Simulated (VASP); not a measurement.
# CrSBr (Pmmn) in VASP: electric field gradients with PBEsol+U

Aim: the electric field gradients of CrSBr with PBEsol+U.

All numbers are computed with VASP 6.6.1; they aren't measurements. Logs are shortened: lines on timing, memory, paths and dates and some standing lists are left out, and cuts for length are marked.

## Step 1: The cell of the first run

It takes space group Pmmn (No. 59, orthorhombic). The conventional cell has a = 3.540 Å, b = 4.755 Å, c = 8.394 Å, α = 90.00°, β = 90.00°, γ = 90.00°. Cr (site symmetry mm2) has 4 S at 2.39 to 2.42 Å and 2 Br at 2.51 Å within 3.2 Å. Within 3.2 Å of S (site symmetry mm2) lie 4 Cr at 2.39 to 2.42 Å and 4 S at 3.19 Å. Br (site symmetry mm2) has 2 Cr at 2.51 Å and 1 S at 3.40 Å within 3.4 Å.

## Step 2: Electric field gradients, PBEsol+U, collinear spin, ferromagnetic start

File INCAR:

```
SYSTEM = CrSBr
PREC     = Accurate       ! precision mode
ENCUT    = 400            ! plane-wave cutoff, eV
EDIFF    = 1E-8           ! SCF threshold, eV
ISMEAR   = -1             ! smearing method
SIGMA    = 0.02           ! smearing width, eV
LREAL    = .False.        ! projectors in reciprocal space
LASPH    = .True.         ! aspherical terms in the spheres
NELM     = 200            ! most SCF steps
ALGO     = Normal         ! electronic algorithm
ISIF     = 2              ! what is computed and relaxed
LWAVE    = .False.        ! write WAVECAR
LCHARG   = .False.        ! write CHGCAR
ISPIN    = 2              ! spin polarisation
MAGMOM   = 3 3 3 3 0 0 0 0 0 0 0 0 ! initial moments
LORBIT   = 11             ! projections on sites
LMAXMIX  = 4              ! l up to which the mixer works
LDAU     = .True.         ! DFT+U
LDAUTYPE = 2            
LDAUL    = 2 -1 -1        ! shell
LDAUU    = 3.7 0 0        ! U, eV
LDAUJ    = 0 0 0        
LDAUPRINT= 1            
GGA      = PS             ! functional
LEFG     = .True.       
NBANDS   = 66             ! bands
GGA_COMPAT= .False.
```

File KPOINTS:

```
regular mesh
0
Gamma
  3 3 2
  0 0 0
```

File POSCAR:

```
CrSBr
1.0
    3.5404561400      4.7554718500      0.0000000000
   -3.5404561400      4.7554718500      0.0000000000
    0.0000000000      0.0000000000      8.3940423500
Cr S Br
4 4 4
Direct
    0.2500000000      0.7500000000      0.8787434000
    0.7500000000      0.2500000000      0.8787434000
    0.2500000000      0.2500000000      0.1212566000
    0.7500000000      0.7500000000      0.1212566000
    0.5000000000      0.0000000000      0.9295014300
    0.0000000000      0.5000000000      0.9295014300
    0.0000000000      0.0000000000      0.0704985700
    0.5000000000      0.5000000000      0.0704985700
    0.0000000000      0.0000000000      0.6659578600
    0.5000000000      0.5000000000      0.6659578600
    0.5000000000      0.0000000000      0.3340421400
    0.0000000000      0.5000000000      0.3340421400
```

Potentials or basis: VASP PAW PBE potentials, release 64 (Cr_pv, S, Br).

Launch:

```console
> cat potpaw_PBE.64/Cr_pv/POTCAR potpaw_PBE.64/S/POTCAR potpaw_PBE.64/Br/POTCAR > POTCAR
> mpirun -np 1 vasp_std > vasp.out
```

OUTCAR:

```text
SYSTEM = CrSBr
   PREC = Accurate
   ENCUT = 400
   EDIFF = 1E-8
   ISMEAR = -1
   LREAL = .False.
   LASPH = .True.
   NELM = 200
   ISIF = 2
   ISPIN = 2
   LORBIT = 11
   GGA = PS

 ion  position               nearest neighbor table
   1  0.250  0.750  0.879-   7 2.39   8 2.39   5 2.42   6 2.42   9 2.51  10 2.51
   2  0.750  0.250  0.879-   7 2.39   8 2.39   5 2.42   6 2.42   9 2.51  10 2.51
   3  0.250  0.250  0.121-   5 2.39   6 2.39   7 2.42   8 2.42  11 2.51  12 2.51
   4  0.750  0.750  0.121-   5 2.39   6 2.39   7 2.42   8 2.42  11 2.51  12 2.51
   5  0.500  0.000  0.930-   3 2.39   4 2.39   1 2.42   2 2.42
   6  0.000  0.500  0.930-   3 2.39   4 2.39   1 2.42   2 2.42
   7  0.000  0.000  0.070-   1 2.39   2 2.39   3 2.42   4 2.42
   8  0.500  0.500  0.070-   1 2.39   2 2.39   3 2.42   4 2.42
   9  0.000  0.000  0.666-   1 2.51   2 2.51
  10  0.500  0.500  0.666-   1 2.51   2 2.51
  11  0.500  0.000  0.334-   3 2.51   4 2.51
  12  0.000  0.500  0.334-   3 2.51   4 2.51

  LATTYP: Found a base centered orthorhombic cell.
 ALAT       =     7.0809122800
 B/A-ratio  =     1.3431805570
 C/A-ratio  =     1.1854464535

  Lattice vectors:

 A1 = (   3.5404561400,  -4.7554718500,   0.0000000000)
 A2 = (   3.5404561400,   4.7554718500,   0.0000000000)
 A3 = (   0.0000000000,   0.0000000000,   8.3940423500)

Analysis of symmetry for initial positions (statically):
=====================================================================
 Subroutine PRICEL returns following result:

  LATTYP: Found a simple orthorhombic cell.
 ALAT       =     3.5404561400
 B/A-ratio  =     1.3431805570
 C/A-ratio  =     2.3708929070
[... 12 lines left out ...]
 Subroutine GETGRP returns: Found  8 space group operations
 (whereof  4 operations were pure point group operations)
 out of a pool of  8 trial point group operations.

The static configuration has the point symmetry C_2v.
 The point group associated with its full space group is D_2h.

Analysis of symmetry for dynamics (positions and initial velocities):
=====================================================================
 Subroutine PRICEL returns following result:

  LATTYP: Found a simple orthorhombic cell.
 ALAT       =     3.5404561400
 B/A-ratio  =     1.3431805570
 C/A-ratio  =     2.3708929070
[... 12 lines left out ...]
 Subroutine GETGRP returns: Found  8 space group operations
 (whereof  4 operations were pure point group operations)
 out of a pool of  8 trial point group operations.

The dynamic configuration has the point symmetry C_2v.
 The point group associated with its full space group is D_2h.

Analysis of structural, dynamic, and magnetic symmetry:
=====================================================================
 Subroutine PRICEL returns following result:

  LATTYP: Found a simple orthorhombic cell.
 ALAT       =     3.5404561400
 B/A-ratio  =     1.3431805570
 C/A-ratio  =     2.3708929070
[... 12 lines left out ...]
 Subroutine GETGRP returns: Found  8 space group operations
 (whereof  4 operations were pure point group operations)
 out of a pool of  8 trial point group operations.

The overall configuration has the point symmetry C_2v.
 The point group associated with its full space group is D_2h.

 Subroutine INISYM returns: Found  8 space group operations
 (whereof  4 operations are pure point group operations),
 and found     2 'primitive' translations

----------------------------------------------------------------------------------------

                                     Primitive cell

  volume of cell :     141.3266

  direct lattice vectors                    reciprocal lattice vectors
     3.540456140  0.000000000  0.000000000     0.282449481  0.000000000  0.000000000
     0.000000000  4.755471850  0.000000000     0.000000000  0.210284075  0.000000000
     0.000000000  0.000000000  8.394042350     0.000000000  0.000000000  0.119132113

  length of vectors
     3.540456140  4.755471850  8.394042350     0.282449481  0.210284075  0.119132113

[... 1306 lines left out ...]
     61       6.9988      0.00000
     62       6.9988      0.00000
 [bands above 62 left out]

------------------------ aborting loop because EDIFF is reached ----------------------------------------

  FORCE on cell =-STRESS in cart. coord.  units (eV):
  Direction    XX          YY          ZZ          XY          YZ          ZX
  --------------------------------------------------------------------------------------
  -------------------------------------------------------------------------------------
  Total       -0.2365547      0.3117164      0.2443243      0.0000000      0.0000000      0.0000000
  in kB       -1.3408749      1.7669176      1.3849155      0.0000000      0.0000000      0.0000000
  external PRESSURE =       0.6036527 kB  Pullay stress =       0.0000000 kB

 VOLUME and BASIS-vectors are now :
 -----------------------------------------------------------------------------
  energy-cutoff  :      400.00
  volume of cell :      282.65
      direct lattice vectors                 reciprocal lattice vectors
     3.540456140  4.755471850  0.000000000     0.141224741  0.105142038  0.000000000
    -3.540456140  4.755471850  0.000000000    -0.141224741  0.105142038  0.000000000
     0.000000000  0.000000000  8.394042350     0.000000000  0.000000000  0.119132113

 POSITION                                       TOTAL-FORCE (eV/Angst)
 -----------------------------------------------------------------------------------
     -1.77023      4.75547      7.37621         0.000000      0.000000     -0.144101
      1.77023      4.75547      7.37621         0.000000      0.000000     -0.144101
      0.00000      2.37774      1.01783         0.000000     -0.000000      0.144101
      0.00000      7.13321      1.01783         0.000000     -0.000000      0.144101
      1.77023      2.37774      7.80227         0.000000     -0.000000     -0.121093
     -1.77023      2.37774      7.80227         0.000000     -0.000000     -0.121093
      0.00000      0.00000      0.59177         0.000000      0.000000      0.121093
      0.00000      4.75547      0.59177         0.000000      0.000000      0.121093
      0.00000      0.00000      5.59008         0.000000      0.000000      0.002236
      0.00000      4.75547      5.59008         0.000000     -0.000000      0.002236
      1.77023      2.37774      2.80396         0.000000      0.000000     -0.002236
     -1.77023      2.37774      2.80396         0.000000      0.000000     -0.002236
 -----------------------------------------------------------------------------------
    total drift:                               -0.000000      0.000000     -0.000000

  FREE ENERGIE OF THE ION-ELECTRON SYSTEM (eV)
  ---------------------------------------------------
  free  energy   TOTEN  =       -65.6068613252 eV

  energy  without entropy=      -65.6068613251  energy(sigma->0) =      -65.60686133

 Electric field gradients (V/A^2)
---------------------------------------------------------------------
 ion       V_xx      V_yy      V_zz      V_xy      V_xz      V_yz
---------------------------------------------------------------------
   1     -13.688    18.553    -4.865     0.000     0.000    -0.000
   2     -13.688    18.553    -4.865    -0.000     0.000    -0.000
   3     -13.688    18.553    -4.865     0.000     0.000    -0.000
   4     -13.688    18.553    -4.865     0.000     0.000    -0.000
   5       3.433    17.054   -20.487    -0.000    -0.000     0.000
   6       3.433    17.054   -20.487     0.000     0.000    -0.000
   7       3.433    17.054   -20.487     0.000     0.000     0.000
   8       3.433    17.054   -20.487     0.000    -0.000     0.000
   9     116.370  -226.827   110.457    -0.000     0.000    -0.000
  10     116.370  -226.827   110.457    -0.000    -0.000     0.000
  11     116.370  -226.827   110.457     0.000     0.000    -0.000
  12     116.370  -226.827   110.457    -0.000     0.000    -0.000
---------------------------------------------------------------------

 Electric field gradients after diagonalization (V/A^2)
 (convention: |V_zz| > |V_xx| > |V_yy|)
----------------------------------------------------------------------
 ion       V_xx      V_yy      V_zz     asymmetry (V_yy - V_xx)/ V_zz
----------------------------------------------------------------------
   1     -13.688    -4.865    18.553       0.476
   2     -13.688    -4.865    18.553       0.476
   3     -13.688    -4.865    18.553       0.476
   4     -13.688    -4.865    18.553       0.476
   5      17.054     3.433   -20.487       0.665
   6      17.054     3.433   -20.487       0.665
   7      17.054     3.433   -20.487       0.665
   8      17.054     3.433   -20.487       0.665
   9     116.370   110.457  -226.827       0.026
  10     116.370   110.457  -226.827       0.026
  11     116.370   110.457  -226.827       0.026
  12     116.370   110.457  -226.827       0.026
----------------------------------------------------------------------

           NMR quadrupolar parameters

 Cq : quadrupolar parameter    Cq=e*Q*V_zz/h
 eta: asymmetry parameters     (V_yy - V_xx)/ V_zz
 Q  : nuclear electric quadrupole moment in mb (millibarn)
----------------------------------------------------------------------
 ion       Cq(MHz)       eta       Q (mb)
----------------------------------------------------------------------
   1       0.045       0.476       1.000
   2       0.045       0.476       1.000
   3       0.045       0.476       1.000
   4       0.045       0.476       1.000
   5      -0.050       0.665       1.000
   6      -0.050       0.665       1.000
   7      -0.050       0.665       1.000
   8      -0.050       0.665       1.000
   9      -0.548       0.026       1.000
  10      -0.548       0.026       1.000
  11      -0.548       0.026       1.000
  12      -0.548       0.026       1.000
----------------------------------------------------------------------

 total charge

# of ion       s       p       d       tot
------------------------------------------
    1        0.280   6.277   4.014  10.571
    2        0.280   6.277   4.014  10.571
    3        0.280   6.277   4.014  10.571
    4        0.280   6.277   4.014  10.571
    5        1.324   2.411   0.000   3.736
    6        1.324   2.411   0.000   3.736
    7        1.324   2.411   0.000   3.736
    8        1.324   2.411   0.000   3.736
    9        1.606   3.234   0.019   4.859
   10        1.606   3.234   0.019   4.859
   11        1.606   3.234   0.019   4.859
   12        1.606   3.234   0.019   4.859
--------------------------------------------------
tot         12.842  47.689  16.135  76.665

 magnetization (x)

# of ion       s       p       d       tot
------------------------------------------
    1        0.037   0.037   3.076   3.149
    2        0.037   0.037   3.076   3.149
    3        0.037   0.037   3.076   3.149
    4        0.037   0.037   3.076   3.149
    5       -0.013  -0.179   0.000  -0.192
    6       -0.013  -0.179   0.000  -0.192
    7       -0.013  -0.179   0.000  -0.192
    8       -0.013  -0.179   0.000  -0.192
    9       -0.001  -0.056   0.004  -0.053
   10       -0.001  -0.056   0.004  -0.053
   11       -0.001  -0.056   0.004  -0.053
   12       -0.001  -0.056   0.004  -0.053
--------------------------------------------------
tot          0.090  -0.796  12.320  11.614
```

It took 10 min on 1 thread of Intel Xeon 8259CL, shared host; peak memory 0.43 GiB.

What came out:

| Item | Value |
| --- | --- |
| Free energy | -65.6069 eV |
| Pressure | 0.1 GPa |
| Largest force | 0.144 eV/Å |
| Band gap on the k mesh | 0.81 eV |
| Net moment | 12.00 μB per cell |
| Site moments | Cr +3.15; S -0.19; Br -0.05 μB |
| Largest electric field gradient by atom | Cr +18.6; S -20.5; Br -226.8 V/Å² |
| Valence electrons inside the program's atomic spheres | Cr 10.57; S 3.74; Br 4.86 |

Forces on the atoms (eV/Å):
```
Cr   0.000  0.000 -0.144
Cr   0.000  0.000 -0.144
Cr   0.000  0.000  0.144
Cr   0.000  0.000  0.144
S    0.000  0.000 -0.121
S    0.000  0.000 -0.121
S    0.000  0.000  0.121
S    0.000  0.000  0.121
Br   0.000  0.000  0.002
Br   0.000  0.000  0.002
Br   0.000  0.000 -0.002
Br   0.000  0.000 -0.002
```

Stress tensor (GPa, compression positive):
```
-0.13  0.00  0.00
 0.00  0.18  0.00
 0.00  0.00  0.14
```

Levels at points of the mesh, in eV from the valence-band top:
Spin up:
```tsv
k point	band 53	band 54	band 55	band 56	band 57	band 58	band 59	band 60
(0.00, 0.00, 0.00)	-0.68	-0.57	-0.20	0.00	0.91	0.93	2.22	2.28
(0.00, 0.00, 0.50)	-1.10	-0.30	-0.25	-0.19	0.81	0.99	2.16	2.16
```
Spin down:
```csv
k point,band 41,band 42,band 43,band 44,band 45,band 46,band 47,band 48
"(0.00, 0.00, 0.00)",-1.32,-0.73,-0.25,-0.16,2.46,2.77,2.85,3.31
"(0.00, 0.00, 0.50)",-1.27,-1.27,-0.36,-0.22,2.53,2.77,2.85,3.24
```

Electric field gradients, principal values (V/Å²):
| atom | least | middle | greatest (by size) |
| --- | --- | --- | --- |
| 1 Cr | -4.865 | -13.688 | 18.553 |
| 2 Cr | -4.865 | -13.688 | 18.553 |
| 3 Cr | -4.865 | -13.688 | 18.553 |
| 4 Cr | -4.865 | -13.688 | 18.553 |
| 5 S | 3.433 | 17.054 | -20.487 |
| 6 S | 3.433 | 17.054 | -20.487 |
| 7 S | 3.433 | 17.054 | -20.487 |
| 8 S | 3.433 | 17.054 | -20.487 |
| 9 Br | 110.457 | 116.370 | -226.827 |
| 10 Br | 110.457 | 116.370 | -226.827 |
| 11 Br | 110.457 | 116.370 | -226.827 |
| 12 Br | 110.457 | 116.370 | -226.827 |

Eigenvalues of the final occupation matrices:
| site | spin | trace | eigenvalues |
| --- | --- | --- | --- |
| site 1 d | 1 | 3.56 | 0.39 0.43 0.91 0.92 0.92 |
| site 1 d | 2 | 0.48 | 0.03 0.03 0.04 0.18 0.19 |
| site 2 d | 1 | 3.56 | 0.39 0.43 0.91 0.92 0.92 |
| site 2 d | 2 | 0.48 | 0.03 0.03 0.04 0.18 0.19 |
| site 3 d | 1 | 3.56 | 0.39 0.43 0.91 0.92 0.92 |
| site 3 d | 2 | 0.48 | 0.03 0.03 0.04 0.18 0.19 |
| site 4 d | 1 | 3.56 | 0.39 0.43 0.91 0.92 0.92 |
| site 4 d | 2 | 0.48 | 0.03 0.03 0.04 0.18 0.19 |

Caveat: without QUAD_EFG the Cq values of the log hold for a quadrupole moment of 1 mb, not for the nuclei; the PAW data sets were made with another functional, which shifts forces and pressure a little; an odd mesh through Γ misses points on the zone boundary, where band edges can lie; only a ferromagnetic start was run, and an antiferromagnetic order may lie lower in energy.
